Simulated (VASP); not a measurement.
# Which native defect does NbSi2 form most easily?, part 3 of 3

Which native defect is cheapest in NbSi2, and how does that change with the growth condition? The start is a cell from a database of measured crystal structures.

VASP 6.6.1, plane waves and PAW; the level of theory is named at each step.

So far, formation energy of the neutral defect (eV): step 7 (this defect's formation energies, 35 atoms, defect vacancy, element Nb) 4.00; step 9 (energies of this defect, 35 atoms, defect vacancy, element Si) 2.85; step 11 (energies of this defect, 36 atoms, defect substitution, element Si) 2.31.

## 12. Relaxing the defect, 36 atoms, defect Si on the Nb site (continued)

Relaxation path:

| step | energy less that of the first step (eV) | largest force (eV/Å) |
| --- | --- | --- |
| 1 | 0.0000 | 0.5107 |
| 2 | -0.0832 | 0.3550 |
| 3 | -0.1410 | 0.2816 |
| 4 | -0.1412 | 0.3095 |
| 5 | -0.1588 | 0.0977 |
| 6 | -0.1593 | 0.0902 |
| 7 | -0.1632 | 0.0503 |
| 8 | -0.1642 | 0.0625 |
| 9 | -0.1654 | 0.0226 |

The atoms that moved most (Å):

```csv
atom,dx,dy,dz,length
Si14,0.065,0.036,-0.001,0.075
Si5,-0.065,-0.036,-0.001,0.075
Si22,-0.018,0.061,0.021,0.067
Si13,0.018,-0.061,0.021,0.067
Si7,0.039,-0.050,-0.018,0.066
Si20,-0.039,0.050,-0.018,0.066
Si17,-0.036,-0.002,-0.027,0.045
Si2,0.036,0.002,-0.027,0.045
```

Final coordinates:

```cif
data_structure
_symmetry_space_group_name_H-M 'P 1'
_symmetry_Int_Tables_number 1
_cell_length_a 10.5212
_cell_length_b 10.5212
_cell_length_c 8.0986
_cell_angle_alpha 120.333
_cell_angle_beta 120.333
_cell_angle_gamma 102.857
_cell_volume 512.54
loop_
_atom_site_label
_atom_site_type_symbol
_atom_site_fract_x
_atom_site_fract_y
_atom_site_fract_z
_atom_site_occupancy
Si1 Si 0.33348 0.08348 0.25000 1
Si2 Si 0.16113 0.24451 0.24313 1
Si3 Si 0.66385 0.74415 0.24090 1
Si4 Si 0.66877 0.24859 0.74664 1
Si5 Si 0.15859 0.73354 0.72565 1
Si6 Si 0.83635 0.49601 0.49958 1
Si7 Si 0.32949 0.99600 0.49497 1
Si8 Si 0.33913 0.49800 0.00371 1
Si9 Si 0.83638 0.99802 0.00297 1
Si10 Si 0.59185 0.67193 0.76209 1
Si11 Si 0.08986 0.16940 0.75761 1
Si12 Si 0.08985 0.66810 0.25914 1
Si13 Si 0.58483 0.17008 0.25171 1
Si14 Si 0.50789 0.43294 0.77435 1
Si15 Si 0.00195 0.92213 0.75336 1
Si16 Si 0.00324 0.42295 0.25910 1
Si17 Si 0.50138 0.91800 0.25687 1
Si18 Si 0.49505 0.83341 0.49703 1
Si19 Si 0.99429 0.33542 0.49629 1
Si20 Si 0.00103 0.83452 0.00503 1
Si21 Si 0.49643 0.33677 0.00042 1
Si22 Si 0.41837 0.33312 0.24829 1
Si23 Si 0.90896 0.83071 0.24086 1
Si24 Si 0.91178 0.33224 0.74239 1
Si25 Si 0.40984 0.82976 0.73791 1
Nb26 Nb 0.83303 0.58303 0.25000 1
Nb27 Nb 0.83348 0.08348 0.75000 1
Nb28 Nb 0.33329 0.58329 0.75000 1
Nb29 Nb 0.67186 0.67018 0.50629 1
Nb30 Nb 0.16792 0.16688 0.50212 1
Nb31 Nb 0.16476 0.66580 0.99788 1
Nb32 Nb 0.66389 0.16557 0.99371 1
Nb33 Nb 0.25132 0.49779 0.25059 1
Nb34 Nb 0.74720 0.00073 0.24941 1
Nb35 Nb 0.74764 0.49947 0.74762 1
Nb36 Nb 0.25185 0.00002 0.75238 1
```

The run ended after 9 ionic steps, 0.165 eV below its first step, once the forces on the free atoms met EDIFFG = -0.03.

The 10 first neighbours (Si) lie 2.68 Å from the site on average (2.60 to 2.80) in the perfect crystal and 2.71 Å on average after the relaxation (+0.9 %, spread from 2.59 to 2.88 Å).

## 13. This defect's formation energies, 36 atoms, defect substitution, element Nb

This step: point defect, LDA; plane waves and PAW (VASP 6.6.1).

No new run; the numbers come from the runs before.

The formation energy is the energy of the relaxed defect cell less that of the perfect cell, with each removed atom booked to its reference and each added atom taken from it.

References, in eV an atom: Nb -11.136 (crystal Im-3m) and Si -5.958 (crystal Fd-3m). They were run at the supercell's cutoff and functional, without U, and count each element from its own phase.

## 14. The defect cell, 37 atoms, defect interstitial Nb

This step: LDA; plane waves and PAW (Nb_pv, Si) (VASP 6.6.1).

System of this step: Nb13Si24. The cell holds 37 atoms: 13 Nb and 24 Si. Cell: a = 10.521 Å, b = 10.521 Å, c = 8.099 Å, α = 120.3°, β = 120.3°, γ = 102.9°. It derives from NbSi2. Nearest the centre at fractional (0.583, 0.333, 0.250): Nb13 at 0.00 Å, Si25 at 1.78 Å, Si34 at 1.78 Å, Si18 at 1.78 Å, Si33 at 1.78 Å, Nb11 at 2.61 Å, Nb12 at 2.61 Å, Nb8 at 2.61 Å.

Contents of INCAR:

```
SYSTEM = Nb13Si24
PREC = Normal
ENCUT = 300
EDIFF = 1E-05
NELM = 120
ISMEAR = 1
SIGMA = 0.2
LREAL = Auto
ALGO = Fast
GGA = CA
NBANDS = 152
LASPH = .TRUE.
LORBIT = 11
LWAVE = .FALSE.
LCHARG = .TRUE.
KPAR = 4
NCORE = 2
IBRION = 2
NSW = 50
ISIF = 2
EDIFFG = -0.03
POTIM = 0.4
MAXMIX = 40
ISYM = 2
```

Contents of POSCAR:

```
Nb13Si24
1.0
   -7.1237943943      4.1129246112      6.5598623299
    7.1237943943     -4.1129246112      6.5598623299
    2.3745981315      4.1129246112     -6.5598623299
Nb Si
13 24
Direct
    0.3333333300      0.0833333300      0.2500000000
    0.8333333300      0.5833333300      0.2500000000
    0.8333333300      0.0833333300      0.7500000000
    0.3333333300      0.5833333300      0.7500000000
    0.6666666700      0.6666666700      0.5000000000
    0.1666666700      0.1666666700      0.5000000000
    0.1666666700      0.6666666700      0.0000000000
    0.6666666700      0.1666666700      0.0000000000
    0.2500000000      0.5000000000      0.2500000000
    0.7500000000      0.0000000000      0.2500000000
    0.7500000000      0.5000000000      0.7500000000
    0.2500000000      0.0000000000      0.7500000000
    0.5833333300      0.3333333300      0.2500000000
    0.1630141400      0.2426949500      0.2390424200
    0.6630141400      0.7426949500      0.2390424200
    0.6630141400      0.2426949500      0.7390424200
    0.1630141400      0.7426949500      0.7390424200
    0.8369858600      0.4963474700      0.5000000000
    0.3369858600      0.9963474700      0.5000000000
    0.3369858600      0.4963474700      0.0000000000
    0.8369858600      0.9963474700      0.0000000000
    0.5906383900      0.6703191900      0.7609575800
    0.0906383900      0.1703191900      0.7609575800
    0.0906383900      0.6703191900      0.2609575800
    0.5906383900      0.1703191900      0.2609575800
    0.5036525300      0.4239717200      0.7609575800
    0.0036525300      0.9239717200      0.7609575800
    0.0036525300      0.4239717200      0.2609575800
    0.5036525300      0.9239717200      0.2609575800
    0.4963474700      0.8369858600      0.5000000000
    0.9963474700      0.3369858600      0.5000000000
    0.9963474700      0.8369858600      0.0000000000
    0.4963474700      0.3369858600      0.0000000000
    0.4093616100      0.3296808100      0.2390424200
    0.9093616100      0.8296808100      0.2390424200
    0.9093616100      0.3296808100      0.7390424200
    0.4093616100      0.8296808100      0.7390424200
```

Contents of KPOINTS:

```
Automatic mesh
0
Gamma
5 5 5
0 0 0
```

Potentials, in the order of the species: Nb_pv and Si (LDA family, release 64).

The run is started by

```console
$ mpirun -np 8 vasp_std
```

Run time: 34 min. Hardware: 8 MPI ranks of Intel Xeon 6975P-C (Granite Rapids), shared host; peak memory 4 GiB; 3.9 h of CPU time.

The run ended after 28 ionic steps, 18.933 eV below its first step, once the forces on the free atoms met EDIFFG = -0.03.

After the relaxation Nb has moved 0.01 Å from its start, and its nearest atoms are 4 Si at 2.29 Å.

## 15. Energies of this defect, 37 atoms, defect interstitial

This step: point defect, LDA; plane waves and PAW (VASP 6.6.1).

No new run; the numbers come from the runs before.

E_f is E(defect cell) less E(perfect cell), corrected for the atoms exchanged with their references.

References, in eV an atom: Nb -11.136 (crystal Im-3m) and Si -5.958 (crystal Fd-3m). They were run at the supercell's cutoff and functional, without U, and count each element from its own phase.

## 16. All defects in both limits

This step: native point defects, LDA; plane waves and PAW (VASP 6.6.1).

Derived from the runs above.

Neutral cells; the limits come from the host's formation enthalpy alone. Formation energies:

```
           defect  charge  formation energy, Nb-rich (eV)  formation energy, Si-rich (eV)
       Nb vacancy       0                           3.997                           2.077
       Si vacancy       0                           1.889                           2.849
Nb on the Si site       0                           1.347                           4.227
Si on the Nb site       0                           5.619                            2.74
  interstitial Nb       0                           6.408                           8.328
```

## 17. Results

```
host formation enthalpy : -0.640 eV/atom
```

In the Nb-rich limit the cheapest defect is the Nb on the Si site, at 1.35 eV. In the Si-rich limit the cheapest defect is the Nb vacancy, at 2.08 eV. The supercell of 36 atoms is small. Potential shifts are not applied, only the charges listed were run, and a negative energy can also mean that the host's structure gives way. Each defect was run on one site, no other kinds were tried, and all belong to one structure, the phase of space group P6_222. The limits are set by the pure elements; where other compounds of the two lie between, the true range is narrower and the order of defects can differ.

[Lines on the potential files, build, host, timing and source positions are cut from VASP's logs without a mark.]

[Logs are printed without paths, hosts, clocks, repeated set-up lines and the standing remarks that a program may print on its own settings, such as how far it seeks lower states.]

[Hosts, paths, dates, database ids (printed as entryN), source tags and the programs' standing remarks are cut or masked in the printed files.]

[Runs that stopped without an error message from VASP are left out.]

[In band tables of VASP the shares of atoms and orbitals are scaled to a sum of 1 inside the atoms' spheres.]
